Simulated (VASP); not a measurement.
# H4IN (P4/nmm) in VASP: relaxation of cell and atoms with PBEsol

Aim: the relaxation of cell and atoms of H4IN with PBEsol.

All numbers are computed with VASP 6.6.1; they aren't measurements. Logs are shortened: lines on timing, memory, paths and dates and some standing lists are left out, and cuts for length are marked.

**1. The cell of the first run**

It takes space group P4/nmm (No. 129, tetragonal). The conventional cell has a = 6.070 Å, b = 6.070 Å, c = 4.416 Å, α = 90.00°, β = 90.00°, γ = 90.00°. H (site symmetry m) has 1 N at 1.05 Å within 1.4 Å. I (site symmetry 4mm) has 4 H at 2.55 Å within 3.4 Å. N (site symmetry -4m2) has 4 H at 1.05 Å within 1.4 Å.

**2. Relaxation of cell and atoms, PBEsol, non-collinear spin, zero start, spin-orbit coupling**

INCAR

```
PREC     = Accurate       # precision mode
ENCUT    = 600            # plane-wave cutoff, eV
EDIFF    = 1E-6           # SCF threshold, eV
ISMEAR   = 0              # smearing method
SIGMA    = 0.01           # smearing width, eV
LREAL    = False          # projectors in reciprocal space
LASPH    = True           # aspherical terms in the spheres
NELM     = 150            # most SCF steps
ALGO     = Normal         # electronic algorithm
ISIF     = 3              # what is computed and relaxed
LWAVE    = False          # write WAVECAR
LCHARG   = False          # write CHGCAR
LNONCOLLINEAR= True           # non-collinear magnetism
MAGMOM   = 0 0 0 0 0 0 0 0 0 0 0 0 0 0 0 0 0 0 0 0 0 0 0 0 0 0 0 0 0 0 0 0 0 0 0 0 # initial moments
LORBIT   = 11             # projections on sites
LSORBIT  = True           # spin-orbit coupling
GGA_COMPAT= False        
LORBMOM  = True         
GGA      = PS             # functional
IBRION   = 2              # ionic algorithm
NSW      = 80             # ionic steps
EDIFFG   = -0.001         # ionic threshold
KPAR     = 4
```

KPOINTS

```
regular mesh
0
Gamma
  4 4 6
```

POSCAR

```
H4IN
1.0
    6.0704479727      0.0000000000      0.0000000000
    0.0000000000      6.0704479727      0.0000000000
    0.0000000000      0.0000000000      4.4156728906
H I N
8 2 2
Direct
    0.3585597608      0.5000000000      0.1363176137
    0.6414402392      0.5000000000      0.1363176137
    0.8585597608      0.0000000000      0.8636823863
    0.1414402392      0.0000000000      0.8636823863
    0.5000000000      0.3585597608      0.8636823863
    0.5000000000      0.6414402392      0.8636823863
    0.0000000000      0.8585597608      0.1363176137
    0.0000000000      0.1414402392      0.1363176137
    0.0000000000      0.5000000000      0.4352842571
    0.5000000000      0.0000000000      0.5647157429
    0.5000000000      0.5000000000      0.0000000000
    0.0000000000      0.0000000000      0.0000000000
```

Potentials or basis: VASP PAW PBE potentials, release 64 (H, I, N).

Run with:

```
cat potpaw_PBE.64/H/POTCAR potpaw_PBE.64/I/POTCAR potpaw_PBE.64/N/POTCAR > POTCAR
mpirun -np 4 vasp_ncl > vasp.out
```

OUTCAR:

```text
PREC = Accurate
   ENCUT = 600
   EDIFF = 1E-6
   ISMEAR = 0
   LREAL = False
   LASPH = True
   NELM = 150
   ISIF = 3
   LNONCOLLINEAR = True
   LORBIT = 11
   LSORBIT = True
   GGA = PS
   IBRION = 2
   NSW = 80
   EDIFFG = -0.001

 ion  position               nearest neighbor table
   1  0.359  0.500  0.136-  11 1.05
   2  0.641  0.500  0.136-  11 1.05
   3  0.859  0.000  0.864-  12 1.05
   4  0.141  0.000  0.864-  12 1.05
   5  0.500  0.359  0.864-  11 1.05
   6  0.500  0.641  0.864-  11 1.05
   7  0.000  0.859  0.136-  12 1.05
   8  0.000  0.141  0.136-  12 1.05
   9  0.000  0.500  0.435-
  10  0.500  0.000  0.565-
  11  0.500  0.500  0.000-   1 1.05   2 1.05   5 1.05   6 1.05
  12  0.000  0.000  0.000-   3 1.05   4 1.05   7 1.05   8 1.05

  LATTYP: Found a simple tetragonal cell.
 ALAT       =     6.0704479727
 C/A-ratio  =     0.7274047831

  Lattice vectors:

 A1 = (   6.0704479727,   0.0000000000,   0.0000000000)
 A2 = (   0.0000000000,   6.0704479727,   0.0000000000)
 A3 = (   0.0000000000,   0.0000000000,   4.4156728906)

Analysis of symmetry for initial positions (statically):
=====================================================================
 Subroutine PRICEL returns:
 Original cell was already a primitive cell.

 Routine SETGRP: Setting up the symmetry group for a
 simple tetragonal supercell.

 Subroutine GETGRP returns: Found 16 space group operations
 (whereof  8 operations were pure point group operations)
 out of a pool of 16 trial point group operations.

The static configuration has the point symmetry D_2d.
 The point group associated with its full space group is D_4h.

Analysis of symmetry for dynamics (positions and initial velocities):
=====================================================================
 Subroutine PRICEL returns:
 Original cell was already a primitive cell.

 Routine SETGRP: Setting up the symmetry group for a
 simple tetragonal supercell.

 Subroutine GETGRP returns: Found 16 space group operations
 (whereof  8 operations were pure point group operations)
 out of a pool of 16 trial point group operations.

The dynamic configuration has the point symmetry D_2d.
 The point group associated with its full space group is D_4h.

Analysis of structural, dynamic, and magnetic symmetry:
=====================================================================
 Subroutine PRICEL returns:
 Original cell was already a primitive cell.

 Routine SETGRP: Setting up the symmetry group for a
 simple tetragonal supercell.

 Subroutine GETGRP returns: Found 16 space group operations
 (whereof  8 operations were pure point group operations)
 out of a pool of 16 trial point group operations.

The overall configuration has the point symmetry D_2d.
 The point group associated with its full space group is D_4h.

 Subroutine INISYM returns: Found 16 space group operations
 (whereof  8 operations are pure point group operations),
 and found     1 'primitive' translations

----------------------------------------------------------------------------------------

                                     Primitive cell

  volume of cell :     162.7190

  direct lattice vectors                    reciprocal lattice vectors
     6.070447973  0.000000000  0.000000000     0.164732488  0.000000000  0.000000000
     0.000000000  6.070447973  0.000000000     0.000000000  0.164732488  0.000000000
     0.000000000  0.000000000  4.415672891     0.000000000  0.000000000  0.226466051

  length of vectors
     6.070447973  6.070447973  4.415672891     0.164732488  0.164732488  0.226466051

  position of ions in fractional coordinates (direct lattice)
     0.358559761  0.500000000  0.136317614
     0.641440239  0.500000000  0.136317614
     0.858559761  0.000000000  0.863682386
     0.141440239  0.000000000  0.863682386
     0.500000000  0.358559761  0.863682386
     0.500000000  0.641440239  0.863682386
     0.000000000  0.858559761  0.136317614
     0.000000000  0.141440239  0.136317614
     0.000000000  0.500000000  0.435284257
     0.500000000  0.000000000  0.564715743
     0.500000000  0.500000000  0.000000000
     0.000000000  0.000000000  0.000000000

[... 1520 lines left out ...]

------------------------ aborting loop because EDIFF is reached ----------------------------------------

  FORCE on cell =-STRESS in cart. coord.  units (eV):
  Direction    XX          YY          ZZ          XY          YZ          ZX
  --------------------------------------------------------------------------------------
  -------------------------------------------------------------------------------------
  Total        0.0009116      0.0009116     -0.0101944      0.0000000      0.0000000      0.0000000
  in kB        0.0090675      0.0090675     -0.1014019      0.0000000      0.0000000      0.0000000
  external PRESSURE =      -0.0277556 kB  Pullay stress =       0.0000000 kB
[... 27 lines left out ...]
  FREE ENERGIE OF THE ION-ELECTRON SYSTEM (eV)
  ---------------------------------------------------
  free  energy   TOTEN  =       -53.2722683450 eV

  energy  without entropy=      -53.2722683450  energy(sigma->0) =      -53.27226835

 reached required accuracy - stopping structural energy minimisation

 orbital moment (x)

 # of ion     p       d       tot
 ----------------------------------------
  1         0.000   0.000   0.000
  2         0.000   0.000   0.000
  3         0.000   0.000   0.000
  4         0.000   0.000   0.000
  5         0.000   0.000   0.000
  6        -0.000   0.000  -0.000
  7        -0.000   0.000  -0.000
  8         0.000   0.000   0.000
  9         0.000   0.000   0.000
 10         0.000  -0.000   0.000
 11         0.000   0.000   0.000
 12         0.000   0.000   0.000
 ----------------------------------------
            0.000  -0.000   0.000

 orbital moment (y)

 # of ion     p       d       tot
 ----------------------------------------
  1         0.000   0.000   0.000
  2        -0.000   0.000  -0.000
  3        -0.000   0.000  -0.000
  4         0.000   0.000   0.000
  5        -0.000   0.000  -0.000
  6         0.000   0.000   0.000
  7         0.000   0.000   0.000
  8        -0.000   0.000  -0.000
  9        -0.000  -0.000  -0.000
 10        -0.000   0.000  -0.000
 11         0.000   0.000   0.000
 12         0.000   0.000   0.000
 ----------------------------------------
            0.000  -0.000   0.000

 orbital moment (z)

 # of ion     p       d       tot
 ----------------------------------------
  1         0.000   0.000   0.000
  2        -0.000   0.000  -0.000
  3         0.000   0.000   0.000
  4         0.000   0.000   0.000
  5         0.000   0.000   0.000
  6        -0.000   0.000  -0.000
  7         0.000   0.000   0.000
  8         0.000   0.000   0.000
  9         0.000   0.000   0.000
 10         0.000   0.000   0.000
 11         0.000   0.000   0.000
 12        -0.000   0.000  -0.000
 ----------------------------------------
           -0.000   0.000  -0.000

 Spin-Orbit-Coupling matrix elements

 Ion:    1  E_soc:     -0.0000002
 l=   1
     0.0000000    -0.0000000    -0.0000000
    -0.0000000     0.0000000    -0.0000001
    -0.0000000    -0.0000001     0.0000000
 l=   2
     0.0000000     0.0000000     0.0000000     0.0000000     0.0000000
     0.0000000     0.0000000     0.0000000     0.0000000     0.0000000
     0.0000000     0.0000000     0.0000000     0.0000000     0.0000000
     0.0000000     0.0000000     0.0000000     0.0000000     0.0000000
     0.0000000     0.0000000     0.0000000     0.0000000     0.0000000
 l=   3
     0.0000000     0.0000000     0.0000000     0.0000000     0.0000000     0.0000000     0.0000000
     0.0000000     0.0000000     0.0000000     0.0000000     0.0000000     0.0000000     0.0000000
     0.0000000     0.0000000     0.0000000     0.0000000     0.0000000     0.0000000     0.0000000
     0.0000000     0.0000000     0.0000000     0.0000000     0.0000000     0.0000000     0.0000000
[... 209 lines left out ...]
 l=   2
     0.0000000     0.0000000     0.0000000     0.0000000     0.0000000
     0.0000000     0.0000000     0.0000000     0.0000000     0.0000000
     0.0000000     0.0000000     0.0000000     0.0000000     0.0000000
     0.0000000     0.0000000     0.0000000     0.0000000     0.0000000
     0.0000000     0.0000000     0.0000000     0.0000000     0.0000000
 l=   3
     0.0000000     0.0000000     0.0000000     0.0000000     0.0000000     0.0000000     0.0000000
     0.0000000     0.0000000     0.0000000     0.0000000     0.0000000     0.0000000     0.0000000
     0.0000000     0.0000000     0.0000000     0.0000000     0.0000000     0.0000000     0.0000000
     0.0000000     0.0000000     0.0000000     0.0000000     0.0000000     0.0000000     0.0000000
     0.0000000     0.0000000     0.0000000     0.0000000     0.0000000     0.0000000     0.0000000
     0.0000000     0.0000000     0.0000000     0.0000000     0.0000000     0.0000000     0.0000000
     0.0000000     0.0000000     0.0000000     0.0000000     0.0000000     0.0000000     0.0000000

 total charge

# of ion       s       p       d       tot
------------------------------------------
    1        0.582   0.080   0.000   0.662
    2        0.582   0.080   0.000   0.662
    3        0.582   0.080   0.000   0.662
    4        0.582   0.080   0.000   0.662
    5        0.582   0.080   0.000   0.662
    6        0.582   0.080   0.000   0.662
    7        0.582   0.080   0.000   0.662
    8        0.582   0.080   0.000   0.662
    9        1.497   2.826   0.005   4.327
   10        1.497   2.826   0.005   4.327
   11        1.223   2.802   0.000   4.025
   12        1.223   2.802   0.000   4.025
--------------------------------------------------
tot         10.097  11.894   0.009  22.001

 magnetization (x)

# of ion       s       p       d       tot
------------------------------------------
    1        0.000   0.000   0.000   0.000
    2       -0.000   0.000   0.000  -0.000
    3       -0.000   0.000   0.000  -0.000
    4        0.000   0.000   0.000   0.000
    5        0.000   0.000   0.000   0.000
    6       -0.000  -0.000   0.000  -0.000
    7       -0.000  -0.000   0.000  -0.000
    8        0.000   0.000   0.000   0.000
    9        0.000   0.000  -0.000  -0.000
   10        0.000   0.000   0.000   0.000
   11        0.000   0.000   0.000   0.000
   12        0.000   0.000   0.000   0.000
--------------------------------------------------
tot         -0.000   0.000  -0.000  -0.000

 magnetization (y)

# of ion       s       p       d       tot
------------------------------------------
    1        0.000   0.000   0.000   0.000
    2       -0.000  -0.000   0.000  -0.000
    3       -0.000  -0.000   0.000  -0.000
    4        0.000   0.000   0.000   0.000
    5        0.000   0.000   0.000   0.000
    6        0.000   0.000   0.000   0.000
    7        0.000   0.000   0.000   0.000
    8        0.000   0.000   0.000   0.000
    9        0.000   0.000   0.000   0.000
   10        0.000   0.000   0.000   0.000
   11        0.000   0.000   0.000   0.000
   12        0.000   0.000   0.000   0.000
--------------------------------------------------
tot         -0.000   0.000   0.000   0.000

 magnetization (z)

# of ion       s       p       d       tot
------------------------------------------
    1       -0.000   0.000   0.000  -0.000
    2        0.000   0.000   0.000   0.000
    3       -0.000   0.000   0.000  -0.000
    4       -0.000   0.000   0.000  -0.000
    5        0.000  -0.000   0.000   0.000
    6        0.000   0.000   0.000   0.000
    7        0.000   0.000   0.000   0.000
    8        0.000   0.000   0.000   0.000
    9       -0.000   0.000  -0.000   0.000
   10       -0.000  -0.000   0.000  -0.000
   11        0.000  -0.000   0.000  -0.000
   12        0.000  -0.000   0.000  -0.000
--------------------------------------------------
tot          0.000  -0.000  -0.000  -0.000
```

Wall time 43 min (4 MPI ranks of Intel Xeon 6975P-C (Granite Rapids), shared host); peak memory 0.93 GiB.

Results:

| Item | Value |
| --- | --- |
| Free energy | -53.2723 eV |
| Relaxed volume | 13.42 Å³/atom |
| Relaxed cell | a = 6.050 Å, b = 6.050 Å, c = 4.400 Å, α = 90.00°, β = 90.00°, γ = 90.00° |
| Space group after relaxing (to 0.1 Å) | P4/nmm (No. 129) |
| Energy gained by relaxing | 0.1 meV/atom |
| Ionic steps | 48 |
| Pressure after relaxing | 0.0 GPa |
| Net moment | 0.00 μB per cell |
| Valence electrons inside the program's atomic spheres | H 0.66; I 4.33; N 4.03 |

Step by step:
```tsv
step	energy change (eV)	largest force (eV/Å)	pressure (GPa)	volume (Å³)
1	0.0000	0.0107	-0.06	162.72
3	-0.0001	0.0230	0.05	162.24
5	-0.0002	0.0164	0.03	162.12
7	-0.0003	0.0165	-0.01	161.58
9	-0.0003	0.0162	0.00	161.74
11	-0.0003	0.0162	-0.01	161.71
13	-0.0004	0.0156	0.03	161.68
15	-0.0004	0.0137	0.04	161.71
17	-0.0005	0.0054	-0.03	161.83
19	-0.0005	0.0068	-0.02	161.72
21	-0.0006	0.0121	-0.07	161.50
23	-0.0006	0.0122	-0.06	161.37
25	-0.0006	0.0117	0.00	160.79
27	-0.0006	0.0067	0.00	161.00
29	-0.0006	0.0037	0.01	161.00
31	-0.0006	0.0034	0.02	161.00
33	-0.0006	0.0028	0.02	161.01
35	-0.0006	0.0011	0.02	161.05
37	-0.0006	0.0009	-0.01	161.06
39	-0.0006	0.0011	0.00	161.05
41	-0.0006	0.0009	0.01	161.06
43	-0.0006	0.0035	-0.01	161.10
45	-0.0006	0.0019	-0.02	161.08
47	-0.0006	0.0015	-0.01	161.07
48	-0.0006	0.0010	0.00	161.07
```

Final structure:
```cif
data_structure
_symmetry_space_group_name_H-M 'P 1'
_symmetry_Int_Tables_number 1
_cell_length_a 6.0503
_cell_length_b 6.0503
_cell_length_c 4.4003
_cell_angle_alpha 90.000
_cell_angle_beta 90.000
_cell_angle_gamma 90.000
_cell_volume 161.07
loop_
_atom_site_label
_atom_site_type_symbol
_atom_site_fract_x
_atom_site_fract_y
_atom_site_fract_z
_atom_site_occupancy
H1 H 0.35813 0.50000 0.13689 1
H2 H 0.64187 0.50000 0.13689 1
H3 H 0.85813 0.00000 0.86311 1
H4 H 0.14187 0.00000 0.86311 1
H5 H 0.50000 0.35813 0.86311 1
H6 H 0.50000 0.64187 0.86311 1
H7 H 0.00000 0.85813 0.13689 1
H8 H 0.00000 0.14187 0.13689 1
I1 I 0.00000 0.50000 0.44071 1
I2 I 0.50000 0.00000 0.55929 1
N1 N 0.50000 0.50000 0.00000 1
N2 N 0.00000 0.00000 0.00000 1
```

Moments on the atoms (μB; x, y, z):
```
H   0.00 0.00 0.00
H   0.00 0.00 0.00
H   0.00 0.00 0.00
H   0.00 0.00 0.00
H   0.00 0.00 0.00
H   0.00 0.00 0.00
H   0.00 0.00 0.00
H   0.00 0.00 0.00
I   0.00 0.00 0.00
I   0.00 0.00 0.00
N   0.00 0.00 0.00
N   0.00 0.00 0.00
```

Caveat: the PAW data sets were made with another functional, which shifts forces and pressure a little.
